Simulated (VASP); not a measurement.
## ZnCu2SnS4: formation energy of Sn on the Cu site

How easily does Sn on the Cu site form in ZnCu2SnS4? The host is relaxed first, then a supercell is run with and without the defect. The start is a cell from a database of measured crystal structures.

Calculated with VASP 6.6.1; PBE, no spin polarisation; plane waves and PAW (Sn, Zn, Cu, S), in the first sound run; inputs show where later runs differ.

Report form: the programs' logs are mostly left out.

## (1) The host crystal

Symmetry: I-4, No. 82, tetragonal system. Conventional cell: a = 5.434 Å, b = 5.434 Å, c = 10.850 Å, α = 90.00°, β = 90.00°, γ = 90.00°. Nearest to Sn lie 4 S at 2.41 Å. Nearest to Zn lie 4 S at 2.33 Å. Nearest to Cu lie 4 S at 2.33 Å. Nearest to S lie 1 Zn at 2.33 Å and 2 Cu at 2.33 Å and 1 Sn at 2.41 Å. Farther neighbours and most contacts between anions are not listed.

As a file:

```cif
data_structure
_symmetry_space_group_name_H-M 'P 1'
_symmetry_Int_Tables_number 1
_cell_length_a 6.6478
_cell_length_b 6.6478
_cell_length_c 6.6478
_cell_angle_alpha 131.751
_cell_angle_beta 131.751
_cell_angle_gamma 70.622
_cell_volume 160.20
loop_
_atom_site_label
_atom_site_type_symbol
_atom_site_fract_x
_atom_site_fract_y
_atom_site_fract_z
_atom_site_occupancy
Sn1 Sn 0.50000 0.50000 0.00000 1
Zn2 Zn 0.25000 0.75000 0.50000 1
Cu3 Cu 0.75000 0.25000 0.50000 1
Cu4 Cu 0.00000 0.00000 0.00000 1
S5 S 0.62799 0.62839 0.51280 1
S6 S 0.88481 0.37201 0.00040 1
S7 S 0.11559 0.11519 0.48720 1
S8 S 0.37161 0.88441 0.99960 1
```

## (2) The host at zero pressure

First cell and atoms are relaxed at a raised cutoff, so that later runs start from this functional's own cell.

The input, INCAR:

```
SYSTEM = ZnCu2SnS4
PREC = Accurate
ENCUT = 390
EDIFF = 1E-06
NELM = 120
ISMEAR = 0
SIGMA = 0.05
LREAL = .FALSE.
ALGO = Normal
GGA = PE
NBANDS = 39
LASPH = .TRUE.
LORBIT = 11
LWAVE = .FALSE.
LCHARG = .FALSE.
KPAR = 4
IBRION = 2
NSW = 40
ISIF = 3
EDIFFG = -0.02
POTIM = 0.4
```

The input, POSCAR:

```
ZnCu2SnS4
1.0
   -2.7171000000      2.7171000000      5.4248000000
    2.7171000000     -2.7171000000      5.4248000000
    2.7171000000      2.7171000000     -5.4248000000
Sn Zn Cu S
1 1 2 4
Direct
    0.5000000000      0.5000000000      0.0000000000
    0.2500000000      0.7500000000      0.5000000000
    0.7500000000      0.2500000000      0.5000000000
    0.0000000000      0.0000000000      0.0000000000
    0.6279900000      0.6283900000      0.5128000000
    0.8848100000      0.3720100000      0.0004000000
    0.1155900000      0.1151900000      0.4872000000
    0.3716100000      0.8844100000      0.9996000000
```

The input, KPOINTS:

```
Automatic mesh
0
Gamma
5 5 5
0 0 0
```

Potentials, in the order of the species: Sn, Zn, Cu and S (PBE family, release 64).

Run with:

```sh
mpirun -np 4 vasp_std
```

The job ended after 6.2 min (4 MPI ranks of AMD EPYC 7R43, shared host; peak memory 1.6 GiB).

This run has no spin polarisation, so a moment on Cu, if there is one, isn't seen. The gap is read on the k-mesh alone, so it is an upper bound where the band edges lie off the mesh. The gap is under twice the smearing width, so the edge states are partly filled and the run can't tell a small gap from a semimetal. The data set Sn keeps the semicore shell frozen, which is cheaper and a little less accurate. The run keeps the 4 symmetry operations of its start, so it cannot find a distortion of lower symmetry.

Relaxation path:

```
step  energy less that of the first step (eV)  largest force (eV/Å)  pressure (GPa)  volume (Å³)
   1                                   0.0000                0.6079            2.06       160.20
   2                                  -0.0633                0.2673           -0.35       165.01
   3                                  -0.0639                0.2221           -0.78       165.77
   4                                  -0.0640                0.2339           -0.69       165.59
   5                                  -0.0767                0.1353           -0.40       164.53
   6                                  -0.0814                0.0492            0.20       162.66
   7                                  -0.0824                0.0239            0.11       163.17
   8                                  -0.0824                0.0255            0.06       163.23
   9                                  -0.0826                0.0140            0.01       163.38
```

```
conventional cell, symmetrised  before   after  change
                         a (Å)   5.434   5.471  +0.7 %
                         b (Å)   5.434   5.471  +0.7 %
                         c (Å)  10.850  10.917  +0.6 %
              volume (Å³/atom)   20.02   20.42  +2.0 %
```

The atoms that moved most (Å, as changes of fractional coordinates times the final cell):

```
atom      dx      dy      dz  length
  S7  -0.009  -0.052  -0.013   0.054
  S8   0.052  -0.009   0.013   0.054
  S5   0.009   0.052  -0.013   0.054
  S6  -0.052   0.009   0.013   0.054
```

Final coordinates:

```xyz
8
Lattice="-2.7355 2.7355 5.4584 2.7355 -2.7355 5.4584 2.7355 2.7355 -5.4584" Properties=species:S:1:pos:R:3 pbc="T T T"
Sn    0.0000    0.0000    5.4584
Zn    2.7355    0.0000    2.7292
Cu    0.0000    2.7355    2.7292
Cu    0.0000    0.0000    0.0000
S     1.4132    1.4536    4.0455
S    -1.4536    1.4132    6.8713
S     1.3224    1.2819   -1.4129
S     4.1891    1.3224    1.4129
```

This step gave:

```yaml
electronic_cycles: 86
electrons: 62
free_energy_toten: -32.60 eV
energy_at_zero_smearing: -32.60 eV
fermi_energy: 4.293 eV
labelled_metallic_from_the_levels_on_this_mesh: no
gap_on_the_k_mesh: 0.07710 eV
least_direct_gap_on_the_k_mesh: 0.07710 eV
```

The run ended after 9 ionic steps, 0.083 eV below its first step, once forces and stress met EDIFFG = -0.02.

## (3) The perfect supercell

System of this step: ZnCu2SnS4. It takes space group I-4 (No. 82, tetragonal). The conventional cell has a = 5.471 Å, b = 5.471 Å, c = 10.917 Å, α = 90.00°, β = 90.00°, γ = 90.00°. Nearest to Sn lie 4 S at 2.47 Å. Nearest to Zn lie 4 S at 2.37 Å. Cu has 4 S at 2.32 Å nearest. Nearest to Cu lie 4 S at 2.32 Å. Nearest to S lie 2 Cu at 2.32 Å and 1 Zn at 2.37 Å and 1 Sn at 2.47 Å. Farther neighbours and most contacts between anions are not listed.

The same cell, mesh and cutoff without the defect give the energy to subtract and, in a gapped host, the band edges to count from, so that most errors cancel.

The input, INCAR:

```
SYSTEM = ZnCu2SnS4
PREC = Normal
ENCUT = 300
EDIFF = 1E-05
NELM = 120
ISMEAR = 1
SIGMA = 0.2
LREAL = Auto
ALGO = Fast
GGA = PE
NBANDS = 148
LASPH = .TRUE.
LORBIT = 11
LWAVE = .FALSE.
LCHARG = .FALSE.
KPAR = 4
```

The input, POSCAR:

```
ZnCu2SnS4
1.0
    0.0000000000      0.0000000000     10.9167543970
    5.4710511328     -5.4710511312      0.0000000000
    5.4710511312      5.4710511328    -10.9167543970
Sn Zn Cu S
4 4 8 16
Direct
    0.5000000000      0.0000000000      0.0000000000
    0.5000000000      0.0000000000      0.5000000000
    0.0000000000      0.5000000000      0.0000000000
    0.0000000000      0.5000000000      0.5000000000
    0.5000000000      0.2500000000      0.2500000000
    0.5000000000      0.2500000000      0.7500000000
    0.0000000000      0.7500000000      0.2500000000
    0.0000000000      0.7500000000      0.7500000000
    0.5000000000      0.7500000000      0.2500000000
    0.5000000000      0.7500000000      0.7500000000
    0.0000000000      0.2500000000      0.2500000000
    0.0000000000      0.2500000000      0.7500000000
    0.0000000000      0.0000000000      0.0000000000
    0.0000000000      0.0000000000      0.5000000000
    0.5000000000      0.5000000000      0.0000000000
    0.5000000000      0.5000000000      0.5000000000
    0.6325655078      0.9963050478      0.2619928694
    0.6325655077      0.9963050479      0.7619928694
    0.1325655078      0.4963050479      0.2619928694
    0.1325655078      0.4963050479      0.7619928694
    0.6257324095      0.7380071306      0.4963050478
    0.6257324095      0.7380071306      0.9963050478
    0.1257324095      0.2380071306      0.4963050478
    0.1257324095      0.2380071306      0.9963050478
    0.1085797689      0.0036949522      0.2380071306
    0.1085797690      0.0036949522      0.7380071306
    0.6085797690      0.5036949521      0.2380071306
    0.6085797690      0.5036949522      0.7380071306
    0.6331223138      0.2619928694      0.0036949522
    0.6331223138      0.2619928694      0.5036949522
    0.1331223138      0.7619928694      0.0036949522
    0.1331223138      0.7619928694      0.5036949522
```

The input, KPOINTS:

```
Automatic mesh
0
Gamma
4 4 4
0 0 0
```

Run with:

```sh
mpirun -np 4 vasp_std
```

Run time: 7.4 min. Hardware: 4 MPI ranks; peak memory 2.5 GiB.

Numbers from this step:

- electronic cycles: 22
- electrons: 248
- free energy (TOTEN): -130.3826 eV
- energy at zero smearing: -130.3914 eV
- Fermi energy: 4.242 eV

A spacing of under 0.3 eV between levels on this mesh is not given as a gap, since the run was smeared as a metal.

The host is treated as a metal, as its relaxation found a gap under 0.3 eV or none, and only the neutral defect is run.

## (4) Reference Sn

This step: PBE; plane waves and PAW (Sn) (VASP 6.6.1).

System of this step: Sn. Symmetry: I4_1/amd, No. 141, tetragonal system. The conventional cell has a = 5.820 Å, b = 5.820 Å, c = 3.178 Å, α = 90.00°, β = 90.00°, γ = 90.00°. Nearest to Sn lie 6 Sn at 3.02 to 3.18 Å.

The reference for Sn is its crystal, relaxed at the cutoff of the large cell.

The input, INCAR:

```
SYSTEM = Sn
PREC = Normal
ENCUT = 300
EDIFF = 1E-05
NELM = 120
ISMEAR = 1
SIGMA = 0.1
LREAL = Auto
ALGO = Fast
GGA = PE
NBANDS = 10
LORBIT = 11
LWAVE = .FALSE.
LCHARG = .FALSE.
KPAR = 4
LASPH = .TRUE.
IBRION = 2
NSW = 25
ISIF = 3
EDIFFG = -0.02
POTIM = 0.4
```

The input, POSCAR:

```
Sn
1.0
   -2.9100000000      2.9100000000      1.5888600000
    2.9100000000     -2.9100000000      1.5888600000
    2.9100000000      2.9100000000     -1.5888600000
Sn
2
Direct
    0.0000000000      0.0000000000      0.0000000000
    0.2500000000      0.7500000000      0.5000000000
```

The input, KPOINTS:

```
Automatic mesh
0
Gamma
10 10 10
0 0 0
```

Potentials, in the order of the species: Sn (PBE family, release 64).

Run with:

```sh
mpirun -np 4 vasp_std
```

Run time: 27 s. Hardware: 4 MPI ranks; peak memory 0.47 GiB.

The run keeps the 16 symmetry operations of its start, so it cannot find a distortion of lower symmetry.

Relaxation path:

```
step  energy less that of the first step (eV)  largest force (eV/Å)  pressure (GPa)  volume (Å³)
   1                                   0.0000                0.0000            2.92        53.82
   2                                  -0.0259                0.0000           -0.13        56.93
   3                                  -0.0259                0.0000           -0.08        56.82
   4                                  -0.0259                0.0000           -0.07        56.76
   5                                  -0.0258                0.0000            0.09        56.59
   6                                  -0.0259                0.0000            0.01        56.70
   7                                  -0.0266                0.0000            0.02        56.68
   8                                  -0.0271                0.0000            0.07        56.64
   9                                  -0.0274                0.0000            0.05        56.66
```

```
conventional cell, symmetrised  before  after  change
                         a (Å)   5.820  5.958  +2.4 %
                         b (Å)   5.820  5.958  +2.4 %
                         c (Å)   3.178  3.192  +0.5 %
              volume (Å³/atom)   26.91  28.33  +5.3 %
```

Final coordinates:

```
Sn
1.0
    -2.97887    2.97887    1.59619
     2.97887   -2.97887    1.59619
     2.97887    2.97887   -1.59619
Sn
2
Direct
  0.00000 0.00000 0.00000
  0.25000 0.75000 0.50000
```

This step gave:

```yaml
electronic_cycles: 40
electrons: 8
free_energy_toten: -7.592 eV
energy_at_zero_smearing: -7.592 eV
fermi_energy: 4.894 eV
labelled_metallic_from_the_levels_on_this_mesh: yes
```

The run ended after 9 ionic steps, 0.027 eV below its first step, once forces and stress met EDIFFG = -0.02.

Energy at zero smearing: -7.59248 eV.

## (5) Reference Cu

This step: PBE; plane waves and PAW (Cu) (VASP 6.6.1).

System of this step: Cu. Symmetry: Fm-3m, No. 225, cubic system. The conventional cell has a = 3.610 Å, b = 3.610 Å, c = 3.610 Å, α = 90.00°, β = 90.00°, γ = 90.00°. Nearest to Cu lie 12 Cu at 2.55 Å.

The reference for Cu is its crystal, relaxed at the cutoff of the large cell.

INCAR, as its differences from that of step 4:

```diff
@@ -1,2 +1,2 @@
-SYSTEM = Sn
+SYSTEM = Cu
 PREC = Normal
@@ -10,3 +10,4 @@
 GGA = PE
-NBANDS = 10
+NBANDS = 11
+LASPH = .TRUE.
 LORBIT = 11
@@ -15,3 +16,2 @@
 KPAR = 4
-LASPH = .TRUE.
 IBRION = 2
```

The input, POSCAR:

```
Cu
1.0
    0.0000000000      1.8050000000      1.8050000000
    1.8050000000      0.0000000000      1.8050000000
    1.8050000000      1.8050000000      0.0000000000
Cu
1
Direct
    0.0000000000      0.0000000000      0.0000000000
```

The input, KPOINTS:

```
Automatic mesh
0
Gamma
13 13 13
0 0 0
```

Potentials, in the order of the species: Cu (PBE family, release 64).

Run with:

```sh
mpirun -np 4 vasp_std
```

It took 12 s on 4 MPI ranks; peak memory 0.27 GiB; 44 s of CPU time.

This run has no spin polarisation. Its electron count is odd, so without a moment it is a metal by construction. The run keeps the 48 symmetry operations of its start, so it cannot find a distortion of lower symmetry.

Little changed from the start: no atom moved by 0.005 Å and no cell edge by 0.1 %.

Numbers from this step:

```yaml
electronic_cycles: 39
electrons: 11
free_energy_toten: -3.727 eV
fermi_energy: 7.861 eV
```

The run ended after 9 ionic steps, 0.000 eV above its first step, once forces and stress met EDIFFG = -0.02.

Energy at zero smearing: -3.72707 eV.

## (6) The defect cell

This step: PBE, no spin polarisation; plane waves and PAW (Sn, Zn, Cu, S) (VASP 6.6.1).

System of this step: Zn4Cu7Sn5S16. The cell holds 32 atoms: 5 Sn, 4 Zn, 7 Cu and 16 S. Its edges and angles: a = 10.917 Å, b = 7.737 Å, c = 13.381 Å, α = 90.0°, β = 144.7°, γ = 90.0°. It derives from ZnCu2SnS4. Nearest the centre at fractional (0.500, 0.750, 0.250): Sn5 at 0.00 Å, S31 at 2.32 Å, S17 at 2.32 Å, S27 at 2.32 Å, S21 at 2.32 Å, Sn4 at 3.86 Å, Cu14 at 3.86 Å, Sn3 at 3.86 Å.

The host is treated as a metal, since its gap is under 0.3 eV or closed. The run keeps 4 symmetry operations, which cuts the number of k-points but bars distortions that break them. The atoms relax at the host's fixed cell.

The input, INCAR:

```
SYSTEM = Zn4Cu7Sn5S16
PREC = Normal
ENCUT = 300
EDIFF = 1E-05
NELM = 120
ISMEAR = 1
SIGMA = 0.2
LREAL = Auto
ALGO = Fast
GGA = PE
NBANDS = 144
LASPH = .TRUE.
LORBIT = 11
LWAVE = False
LCHARG = .TRUE.
KPAR = 4
IBRION = 2
NSW = 50
ISIF = 2
EDIFFG = -0.03
POTIM = 0.4
MAXMIX = 40
ISYM = 2
```

The input, POSCAR:

```
Zn4Cu7Sn5S16
1.0
    0.0000000000      0.0000000000     10.9167543970
    5.4710511328     -5.4710511312      0.0000000000
    5.4710511312      5.4710511328    -10.9167543970
Sn Zn Cu S
5 4 7 16
Direct
    0.5000000000      0.0000000000      0.0000000000
    0.5000000000      0.0000000000      0.5000000000
    0.0000000000      0.5000000000      0.0000000000
    0.0000000000      0.5000000000      0.5000000000
    0.5000000000      0.7500000000      0.2500000000
    0.5000000000      0.2500000000      0.2500000000
    0.5000000000      0.2500000000      0.7500000000
    0.0000000000      0.7500000000      0.2500000000
    0.0000000000      0.7500000000      0.7500000000
    0.5000000000      0.7500000000      0.7500000000
    0.0000000000      0.2500000000      0.2500000000
    0.0000000000      0.2500000000      0.7500000000
    0.0000000000      0.0000000000      0.0000000000
    0.0000000000      0.0000000000      0.5000000000
    0.5000000000      0.5000000000      0.0000000000
    0.5000000000      0.5000000000      0.5000000000
    0.6325655100      0.9963050500      0.2619928700
    0.6325655100      0.9963050500      0.7619928700
    0.1325655100      0.4963050500      0.2619928700
    0.1325655100      0.4963050500      0.7619928700
    0.6257324100      0.7380071300      0.4963050500
    0.6257324100      0.7380071300      0.9963050500
    0.1257324100      0.2380071300      0.4963050500
    0.1257324100      0.2380071300      0.9963050500
    0.1085797700      0.0036949500      0.2380071300
    0.1085797700      0.0036949500      0.7380071300
    0.6085797700      0.5036949500      0.2380071300
    0.6085797700      0.5036949500      0.7380071300
    0.6331223100      0.2619928700      0.0036949500
    0.6331223100      0.2619928700      0.5036949500
    0.1331223100      0.7619928700      0.0036949500
    0.1331223100      0.7619928700      0.5036949500
```

The input, KPOINTS:

```
Automatic mesh
0
Gamma
4 4 4
0 0 0
```

Potentials, in the order of the species: Sn, Zn, Cu and S (PBE family, release 64).

Run with:

```sh
mpirun -np 4 vasp_std
```

Wall time 51 min (4 MPI ranks).

Relaxation path:

```
step  energy less that of the first step (eV)  largest force (eV/Å)
   1                                   0.0000                2.5937
   2                                  -1.1466                1.5450
   3                                  -1.7469                0.9433
   4                                  -1.7703                0.8533
   5                                  -2.0083                0.7054
   6                                  -2.1512                0.5345
   7                                  -2.1555                0.4628
   8                                  -2.2689                0.2795
   9                                  -2.2836                0.2482
  10                                  -2.3135                0.1439
  11                                  -2.3141                0.1584
  12                                  -2.3229                0.1289
```

The atoms that moved most (Å):

```
atom      dx      dy      dz  length
 S31  -0.195  -0.217  -0.243   0.380
 S27  -0.217   0.195   0.243   0.380
 S17   0.217  -0.195   0.243   0.380
 S21   0.195   0.217  -0.243   0.380
 Sn2   0.083  -0.029  -0.100   0.133
 Sn3  -0.083   0.029  -0.100   0.133
 Sn4   0.029   0.083   0.100   0.133
 Sn1  -0.029  -0.083   0.100   0.133
```

The relaxed structure:

```cif
data_structure
_symmetry_space_group_name_H-M 'P 1'
_symmetry_Int_Tables_number 1
_cell_length_a 10.9168
_cell_length_b 7.7372
_cell_length_c 13.3806
_cell_angle_alpha 90.000
_cell_angle_beta 144.673
_cell_angle_gamma 90.000
_cell_volume 653.53
loop_
_atom_site_label
_atom_site_type_symbol
_atom_site_fract_x
_atom_site_fract_y
_atom_site_fract_z
_atom_site_occupancy
Sn1 Sn 0.49898 0.00495 0.98979 1
Sn2 Sn 0.49576 0.01021 0.50495 1
Sn3 Sn 0.98585 0.48979 0.99505 1
Sn4 Sn 0.01941 0.49505 0.51021 1
Sn5 Sn 0.50000 0.75000 0.25000 1
Zn6 Zn 0.49083 0.25000 0.25000 1
Zn7 Zn 0.50000 0.25000 0.75000 1
Zn8 Zn 0.00000 0.75000 0.25000 1
Zn9 Zn 0.00917 0.75000 0.75000 1
Cu10 Cu 0.50031 0.75000 0.75000 1
Cu11 Cu 0.99969 0.25000 0.25000 1
Cu12 Cu 0.00000 0.25000 0.75000 1
Cu13 Cu 0.99492 0.00991 0.00076 1
Cu14 Cu 0.01575 0.99924 0.50991 1
Cu15 Cu 0.49593 0.50076 0.99009 1
Cu16 Cu 0.49340 0.49009 0.49924 1
S17 S 0.65686 0.03395 0.26401 1
S18 S 0.63242 0.99882 0.76792 1
S19 S 0.13300 0.49603 0.26516 1
S20 S 0.13571 0.49405 0.76589 1
S21 S 0.64110 0.73599 0.53395 1
S22 S 0.62818 0.73484 0.99603 1
S23 S 0.13431 0.23208 0.49882 1
S24 S 0.12423 0.23411 0.99405 1
S25 S 0.10269 0.00397 0.23484 1
S26 S 0.10392 0.00595 0.73411 1
S27 S 0.62884 0.46605 0.23599 1
S28 S 0.59659 0.50118 0.73208 1
S29 S 0.63668 0.26792 0.00118 1
S30 S 0.63614 0.26589 0.50595 1
S31 S 0.07319 0.76401 0.96605 1
S32 S 0.13613 0.76516 0.50397 1
```

The run met its time limit with a largest force of 0.13 eV/Å at its last finished step, so it is continued.

[end of part 1 of 2]

[Lines on the potential files, build, host, timing and source positions are cut from VASP's logs without a mark.]

[Logs are printed without paths, hosts, clocks, repeated set-up lines and the standing remarks that a program may print on its own settings, such as how far it seeks lower states.]

[Hosts, paths, dates, database ids (printed as entryN), source tags and the programs' standing remarks are cut or masked in the printed files.]

[In band tables of VASP the shares of atoms and orbitals are scaled to a sum of 1 inside the atoms' spheres.]

[Runs that stopped without an error message from VASP are left out.]
